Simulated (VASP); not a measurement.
# A VASP study of LaCrGe3 (r2SCAN + U): structure first, properties next, part 2 of 6

Aim: relax LaCrGe3 with r2SCAN + U, compute its properties on that cell and hold them against experiment. The start is a cell from a database of measured crystal structures.

VASP 6.6.1; r2SCAN, DFT+U (Cr d 5 eV), spin-polarised from a ferromagnetic start; plane waves and PAW (La, Cr_pv, Ge_d).

So far: The structure; Full relaxation (r2SCAN + U).

## 2. Full relaxation (r2SCAN + U) (continued)

From OUTCAR (step 2):

```text
ion  position               nearest neighbor table
   1  0.333  0.667  0.750-  10 3.11   8 3.11   6 3.11   6 3.11  10 3.11   8 3.11   9 3.25   9 3.25
                             5 3.25   5 3.25   7 3.25   7 3.25
   2  0.667  0.333  0.250-   7 3.11   5 3.11   9 3.11   9 3.11   7 3.11   5 3.11   6 3.25   6 3.25
                             8 3.25   8 3.25  10 3.25  10 3.25
   3  0.000  0.000  0.000-   5 2.53   8 2.53   7 2.53  10 2.53   9 2.53   6 2.53   4 2.88   4 2.88

  LATTYP: Found a hexagonal cell.
 ALAT       =     6.2004000000
 C/A-ratio  =     0.9299400039

 Subroutine GETGRP returns: Found 24 space group operations
 (whereof 12 operations were pure point group operations)

The static configuration has the point symmetry D_3d.
 The point group associated with its full space group is D_6h.

 Found     12 irreducible k-points:

   k-points           NKPTS =     12   k-points in BZ     NKDIM =     12   number of bands    NBANDS=     89

   dimension x,y,z NGX =    42 NGY =   42 NGZ =   40
   dimension x,y,z NGXF=    84 NGYF=   84 NGZF=   80

   ENCUT  =  410.0 eV  30.13 Ry    5.49 a.u.  10.24 10.24  9.52*2*pi/ulx,y,z

   NELECT =     130.0000    total number of electrons

 k-points in reciprocal lattice and weights: Automatic mesh
   0.00000000  0.00000000  0.00000000       0.016
   0.25000000  0.00000000  0.00000000       0.094
   0.50000000  0.00000000  0.00000000       0.047
   0.25000000  0.25000000  0.00000000       0.094
   0.00000000  0.00000000  0.25000000       0.031
   0.25000000  0.00000000  0.25000000       0.188
   0.50000000  0.00000000  0.25000000       0.094
   0.25000000  0.25000000  0.25000000       0.188
   0.00000000  0.00000000  0.50000000       0.016
   0.25000000  0.00000000  0.50000000       0.094
   0.50000000  0.00000000  0.50000000       0.047
   0.25000000  0.25000000  0.50000000       0.094

atom =   3  type =  2  l = 2

 onsite density matrix

spin component  1

  0.8042 -0.0000 -0.0000  0.0560  0.0000
 -0.0000  0.8121 -0.0000  0.0000  0.0560
 -0.0000 -0.0000  0.8753  0.0000 -0.0000
  0.0560  0.0000  0.0000  0.8121  0.0000
  0.0000  0.0560 -0.0000  0.0000  0.8042

spin component  2

  0.0344 -0.0000 -0.0000 -0.0165 -0.0000
 -0.0000  0.0380  0.0000  0.0000 -0.0165
 -0.0000  0.0000  0.0158 -0.0000 -0.0000
 -0.0165  0.0000 -0.0000  0.0380 -0.0000
 -0.0000 -0.0165 -0.0000 -0.0000  0.0344

 occupancies and eigenvectors

  o =  0.0158  v =  0.0000  0.0000  0.0000  0.0000  0.0000  0.0000  0.0000  1.0000  0.0000  0.0000      0.0000  0.0000  0.0000  0.0000  0.0000  0.0000  0.0000  0.0000  0.0000  0.0000
  o =  0.0196  v =  0.0000  0.0000  0.0000  0.0000  0.0000  0.0000  0.6675 -0.0000  0.0000  0.7446      0.0000  0.0000  0.0000  0.0000  0.0000  0.0000  0.0000  0.0000  0.0000  0.0000
  o =  0.0196  v =  0.0000  0.0000  0.0000  0.0000  0.0000 -0.7446  0.0000  0.0000 -0.6675  0.0000      0.0000  0.0000  0.0000  0.0000  0.0000  0.0000  0.0000  0.0000  0.0000  0.0000
  o =  0.0528  v =  0.0000  0.0000  0.0000  0.0000  0.0000  0.0000  0.7446  0.0000  0.0000 -0.6675      0.0000  0.0000  0.0000  0.0000  0.0000  0.0000  0.0000  0.0000  0.0000  0.0000
  o =  0.0528  v =  0.0000  0.0000  0.0000  0.0000  0.0000  0.6675 -0.0000 -0.0000 -0.7446 -0.0000      0.0000  0.0000  0.0000  0.0000  0.0000  0.0000  0.0000  0.0000  0.0000  0.0000
  o =  0.7520  v = -0.0000 -0.6816  0.0000  0.0000  0.7317  0.0000  0.0000  0.0000  0.0000  0.0000      0.0000  0.0000  0.0000  0.0000  0.0000  0.0000  0.0000  0.0000  0.0000  0.0000
  o =  0.7520  v =  0.7317 -0.0000  0.0000 -0.6816  0.0000  0.0000  0.0000  0.0000  0.0000  0.0000      0.0000  0.0000  0.0000  0.0000  0.0000  0.0000  0.0000  0.0000  0.0000  0.0000
  o =  0.8643  v = -0.0000  0.7317  0.0000 -0.0000  0.6816  0.0000  0.0000  0.0000  0.0000  0.0000      0.0000  0.0000  0.0000  0.0000  0.0000  0.0000  0.0000  0.0000  0.0000  0.0000
  o =  0.8643  v =  0.6816  0.0000  0.0000  0.7317  0.0000  0.0000  0.0000  0.0000  0.0000  0.0000      0.0000  0.0000  0.0000  0.0000  0.0000  0.0000  0.0000  0.0000  0.0000  0.0000
  o =  0.8753  v = -0.0000 -0.0000  1.0000 -0.0000 -0.0000  0.0000  0.0000  0.0000  0.0000  0.0000      0.0000  0.0000  0.0000  0.0000  0.0000  0.0000  0.0000  0.0000  0.0000  0.0000

atom =   4  type =  2  l = 2

 onsite density matrix

spin component  1

  0.8042  0.0000 -0.0000 -0.0560  0.0000
  0.0000  0.8121  0.0000  0.0000 -0.0560
 -0.0000  0.0000  0.8753 -0.0000 -0.0000
 -0.0560  0.0000 -0.0000  0.8121 -0.0000
  0.0000 -0.0560 -0.0000 -0.0000  0.8042

spin component  2

  0.0344  0.0000 -0.0000  0.0165 -0.0000
  0.0000  0.0380 -0.0000  0.0000  0.0165
 -0.0000 -0.0000  0.0158  0.0000 -0.0000
  0.0165  0.0000  0.0000  0.0380  0.0000
 -0.0000  0.0165 -0.0000  0.0000  0.0344

 occupancies and eigenvectors

  o =  0.0158  v =  0.0000  0.0000  0.0000  0.0000  0.0000 -0.0000  0.0000 -1.0000  0.0000 -0.0000      0.0000  0.0000  0.0000  0.0000  0.0000  0.0000  0.0000  0.0000  0.0000  0.0000
  o =  0.0196  v =  0.0000  0.0000  0.0000  0.0000  0.0000 -0.0000  0.6675  0.0000  0.0000 -0.7446      0.0000  0.0000  0.0000  0.0000  0.0000  0.0000  0.0000  0.0000  0.0000  0.0000
  o =  0.0196  v =  0.0000  0.0000  0.0000  0.0000  0.0000 -0.7446 -0.0000 -0.0000  0.6675  0.0000      0.0000  0.0000  0.0000  0.0000  0.0000  0.0000  0.0000  0.0000  0.0000  0.0000
  o =  0.0528  v =  0.0000  0.0000  0.0000  0.0000  0.0000  0.0000 -0.7446  0.0000  0.0000 -0.6675      0.0000  0.0000  0.0000  0.0000  0.0000  0.0000  0.0000  0.0000  0.0000  0.0000
  o =  0.0528  v =  0.0000  0.0000  0.0000  0.0000  0.0000 -0.6675 -0.0000  0.0000 -0.7446 -0.0000      0.0000  0.0000  0.0000  0.0000  0.0000  0.0000  0.0000  0.0000  0.0000  0.0000
  o =  0.7520  v =  0.0000  0.6816  0.0000  0.0000  0.7317  0.0000  0.0000  0.0000  0.0000  0.0000      0.0000  0.0000  0.0000  0.0000  0.0000  0.0000  0.0000  0.0000  0.0000  0.0000
  o =  0.7520  v =  0.7317 -0.0000 -0.0000  0.6816 -0.0000  0.0000  0.0000  0.0000  0.0000  0.0000      0.0000  0.0000  0.0000  0.0000  0.0000  0.0000  0.0000  0.0000  0.0000  0.0000
  o =  0.8643  v =  0.0000 -0.7317  0.0000 -0.0000  0.6816  0.0000  0.0000  0.0000  0.0000  0.0000      0.0000  0.0000  0.0000  0.0000  0.0000  0.0000  0.0000  0.0000  0.0000  0.0000
  o =  0.8643  v = -0.6816 -0.0000  0.0000  0.7317  0.0000  0.0000  0.0000  0.0000  0.0000  0.0000      0.0000  0.0000  0.0000  0.0000  0.0000  0.0000  0.0000  0.0000  0.0000  0.0000
  o =  0.8753  v =  0.0000 -0.0000 -1.0000 -0.0000  0.0000  0.0000  0.0000  0.0000  0.0000  0.0000      0.0000  0.0000  0.0000  0.0000  0.0000  0.0000  0.0000  0.0000  0.0000  0.0000

 average (electrostatic) potential at core
       1-102.6765       2-102.6765       3 -72.5273       4 -72.5273       5 -76.6270
       6 -76.6270       7 -76.6270       8 -76.6270       9 -76.6270      10 -76.6270

 E-fermi :   7.4737

 spin component 1
 k-point     1 :       0.0000    0.0000    0.0000
  band No.  band energies     occupation
    ...
     66       6.0949      1.00000
     67       6.0950      1.00000
     68       6.9178      1.00000
     69       7.2655      1.00000
     70       7.2655      1.00000
     71       7.6415      0.00000
     72       7.6415      0.00000
     73       8.9872      0.00000
     74       9.4623      0.00000
     75       9.4644      0.00000
    ...

 k-point     2 :       0.2500    0.0000    0.0000
  band No.  band energies     occupation
    ...
     66       5.5307      1.00000
     67       5.9199      1.00000
     68       7.1676      1.00000
     69       7.4289      0.89794
     70       7.4663      0.58353
     71       8.1657      0.00000
     72       8.2251      0.00000
     73       8.6875      0.00000
     74       9.1764      0.00000
     75       9.5736      0.00000
    ...

 k-point     3 :       0.5000    0.0000    0.0000
  band No.  band energies     occupation
    ...
     63       4.9953      1.00000
     64       5.0579      1.00000
     65       5.0876      1.00000
     66       5.8856      1.00000
     67       5.9077      1.00000
     68       7.4962      0.26296
     69       7.5424      0.02613
     70       7.8149      0.00000
     71       8.5692      0.00000
     72       8.7720      0.00000
    ...

 k-point     4 :       0.2500    0.2500    0.0000
  band No.  band energies     occupation
    ...
     64       5.1793      1.00000
     65       5.5703      1.00000
     66       5.7193      1.00000
     67       5.9302      1.00000
     68       7.1128      1.00000
     69       7.8397      0.00000
     70       7.9883      0.00000
     71       8.1826      0.00000
     72       8.3558      0.00000
     73       8.4357      0.00000
    ...

 k-point     5 :       0.0000    0.0000    0.2500
  band No.  band energies     occupation
    ...
     64       5.5709      1.00000
     65       5.7068      1.00000
     66       5.8836      1.00000
     67       5.9776      1.00000
     68       5.9776      1.00000
     69       7.8562      0.00000
     70       7.8562      0.00000
     71       8.2331      0.00000
     72       8.2332      0.00000
     73       9.0649      0.00000
    ...

 k-point     6 :       0.2500    0.0000    0.2500
  band No.  band energies     occupation
    ...
     65       5.4109      1.00000
     66       5.9525      1.00000
     67       6.1237      1.00000
     68       6.5213      1.00000
     69       7.4387      0.83910
     70       7.5173      0.10924
     71       8.4665      0.00000
     72       8.6329      0.00000
     73       8.8329      0.00000
     74       9.1092      0.00000
    ...

  Total        0.0523941      0.0523941      0.0426246      0.0000000      0.0000000      0.0000000
  in kB        0.3918324      0.3918324      0.3187703      0.0000000      0.0000000      0.0000000
  external PRESSURE =       0.3674783 kB  Pullay stress =       0.0000000 kB

  energy-cutoff  :      410.00
  volume of cell :      214.24
      direct lattice vectors                 reciprocal lattice vectors
     6.326660717  0.000000000  0.000000000     0.158061266  0.091256714 -0.000000000
    -3.163330359  5.479048902 -0.000000000    -0.000000000  0.182513428 -0.000000000
    -0.000000000  0.000000000  6.180346800    -0.000000000  0.000000000  0.161803218

 POSITION                                       TOTAL-FORCE (eV/Angst)
 -----------------------------------------------------------------------------------
     -0.00000      3.65270      4.63526         0.000000      0.000000     -0.000000
      3.16333      1.82635      1.54509         0.000000      0.000000      0.000000
      0.00000      0.00000      0.00000         0.000000      0.000000      0.000000
     -0.00000      0.00000      3.09017         0.000000      0.000000      0.000000
      0.00000      2.20371      1.54509         0.000000     -0.000992     -0.000000
      4.41819      1.10186      4.63526         0.000859     -0.000496      0.000000
      1.25486      4.37719      1.54509         0.000859      0.000496      0.000000
      3.16333      3.27534      4.63526         0.000000      0.000992      0.000000
     -1.25486      4.37719      1.54509        -0.000859      0.000496      0.000000
      1.90847      1.10186      4.63526        -0.000859     -0.000496     -0.000000
 -----------------------------------------------------------------------------------
    total drift:                               -0.000000      0.000000      0.000000

  FREE ENERGIE OF THE ION-ELECTRON SYSTEM (eV)
  ---------------------------------------------------
  free  energy   TOTEN  =      -171.9169159415 eV

  energy  without entropy=     -171.9096135846  energy(sigma->0) =     -171.91326476

 reached required accuracy - stopping structural energy minimisation

 total charge
# of ion       s       p       d       f       tot
--------------------------------------------------
    1        1.979   5.667   0.669   0.159   8.474
    2        1.979   5.667   0.669   0.159   8.474
    3        0.265   6.182   4.245   0.000  10.692
    4        0.265   6.182   4.245   0.000  10.692
    5        1.140   1.249  10.009   0.000  12.398
    6        1.140   1.249  10.009   0.000  12.398
    7        1.140   1.249  10.009   0.000  12.398
    8        1.140   1.249  10.009   0.000  12.398
    9        1.140   1.249  10.009   0.000  12.398
   10        1.140   1.249  10.009   0.000  12.398
--------------------------------------------------
tot         11.328  31.192  69.882   0.318 112.719

 magnetization (x)
# of ion       s       p       d       f       tot
--------------------------------------------------
    1       -0.004  -0.007  -0.090  -0.037  -0.137
    2       -0.004  -0.007  -0.090  -0.037  -0.137
    3        0.046   0.042   3.932   0.000   4.020
    4        0.046   0.042   3.932   0.000   4.020
    5       -0.016  -0.108   0.007   0.000  -0.117
    6       -0.016  -0.108   0.007   0.000  -0.117
    7       -0.016  -0.108   0.007   0.000  -0.117
    8       -0.016  -0.108   0.007   0.000  -0.117
    9       -0.016  -0.108   0.007   0.000  -0.117
   10       -0.016  -0.108   0.007   0.000  -0.117
--------------------------------------------------
tot         -0.014  -0.576   7.729  -0.073   7.066

[... 6 further parts left out ...]
```

The magnetic state follows from one typed start and may not be the lowest. The k-mesh is coarse for a metal. A U on the itinerant d states of such a compound is hard to justify; it moves the bands at the Fermi level and favours large moments. The PAW data sets were made with PBE, which is usual practice but a small mismatch for other functionals. After so large a change of volume the plane waves of the start cell no longer fit, so the final stress carries a basis-set error. The run keeps the 24 symmetry operations of its start, so it cannot find a distortion of lower symmetry.

Step by step:

| step | energy less that of the first step (eV) | largest force (eV/Å) | pressure (GPa) | volume (Å³) |
| --- | --- | --- | --- | --- |
| 1 | 0.0000 | 1.2776 | 7.92 | 191.98 |
| 2 | -0.7525 | 0.5218 | -2.21 | 219.51 |
| 3 | -0.7594 | 0.5826 | -1.60 | 216.68 |
| 4 | -0.8623 | 0.1340 | 0.32 | 213.60 |
| 5 | -0.8649 | 0.0254 | 0.04 | 214.02 |
| 6 | -0.8648 | 0.0110 | 0.01 | 214.07 |
| 7 | -0.8653 | 0.0027 | 0.02 | 214.14 |
| 8 | -0.8654 | 0.0084 | 0.01 | 214.16 |
| 9 | -0.8654 | 0.0195 | 0.01 | 214.22 |
| 10 | -0.8654 | 0.0162 | 0.01 | 214.20 |
| 11 | -0.8655 | 0.0010 | 0.04 | 214.24 |

```
conventional cell, symmetrised  before  after   change
                         a (Å)   6.200  6.327   +2.0 %
                         b (Å)   6.200  6.327   +2.0 %
                         c (Å)   5.766  6.180   +7.2 %
              volume (Å³/atom)   19.20  21.42  +11.6 %
```

The atoms that moved most (Å, as changes of fractional coordinates times the final cell):

| atom | dx | dy | dz | length |
| --- | --- | --- | --- | --- |
| Ge10 | 0.074 | 0.042 | 0.000 | 0.085 |
| Ge7 | -0.074 | -0.042 | 0.000 | 0.085 |
| Ge5 | 0.000 | 0.085 | 0.000 | 0.085 |
| Ge8 | 0.000 | -0.085 | 0.000 | 0.085 |
| Ge9 | 0.074 | -0.042 | 0.000 | 0.085 |
| Ge6 | -0.074 | 0.042 | 0.000 | 0.085 |

The relaxed structure:

```xyz
10
Lattice="6.3267 0.0000 0.0000 -3.1633 5.4790 0.0000 0.0000 0.0000 6.1803" Properties=species:S:1:pos:R:3 pbc="T T T"
La    0.0000    3.6527    4.6353
La    3.1633    1.8263    1.5451
Cr    0.0000    0.0000    0.0000
Cr    0.0000    0.0000    3.0902
Ge    0.0000    2.2037    1.5451
Ge    4.4182    1.1019    4.6353
Ge    1.2549    4.3772    1.5451
Ge    3.1633    3.2753    4.6353
Ge   -1.2549    4.3772    1.5451
Ge    1.9085    1.1019    4.6353
```

Numbers from this step:

```
electrons                                         : 130
bands                                             : 89
irreducible k-points                              : 12
symmetry operations                               : 24
free energy (TOTEN)                               : -171.9169 eV
energy at zero smearing                           : -171.9133 eV
Fermi energy                                      : 7.474 eV
pressure                                          : 0.03675 GPa
moment of the cell, from the last line of the log : 6.819 μB
metallic                                          : yes
SCF cycles over all ionic steps                   : 178
```

Spin moment in the PAW sphere by atom:

```
atom  spin moment in the PAW sphere (μB)
 La1                               -0.14
 La2                               -0.14
 Cr3                                4.02
 Cr4                                4.02
 Ge5                               -0.12
 Ge6                               -0.12
 Ge7                               -0.12
 Ge8                               -0.12
 Ge9                               -0.12
Ge10                               -0.12
```

It ends with a largest force of 0.001 eV/Å and a pressure of 0.04 GPa. The volume lies +11.6 % from that of the database's start.

Wall times in the study that this comes from, which may hold more runs than are used here (VASP, r2SCAN+U, spin-polarised, LaCrGe3, 10 atoms, cutoff 410 eV), all on 8 MPI ranks of AMD EPYC 7R43 (Zen 3), shared host:

| run | k-mesh | runs | wall time |
| --- | --- | --- | --- |
| cell relaxation | 4×4×4 | 2 | 14 to 72 min each |
| SCF | 4×4×4 | 1 | 9.6 min |
| SCF and bands | 4×4×4 | 1 | 40 min |
| SCF and DOS | 6×6×6 | 1 | 24 min |

[end of part 2 of 6]

[Lines on the potential files, build, host, timing and source positions are cut from VASP's logs without a mark.]

[Logs are printed without paths, hosts, clocks, repeated set-up lines and the standing remarks that a program may print on its own settings, such as how far it seeks lower states.]

[Hosts, paths, dates, database ids (printed as entryN), source tags and the programs' standing remarks are cut or masked in the printed files.]

[A measured line is paired with the nearest computed mode of its activity, which favours agreement.]

[In band tables of VASP the shares of atoms and orbitals are scaled to a sum of 1 inside the atoms' spheres.]
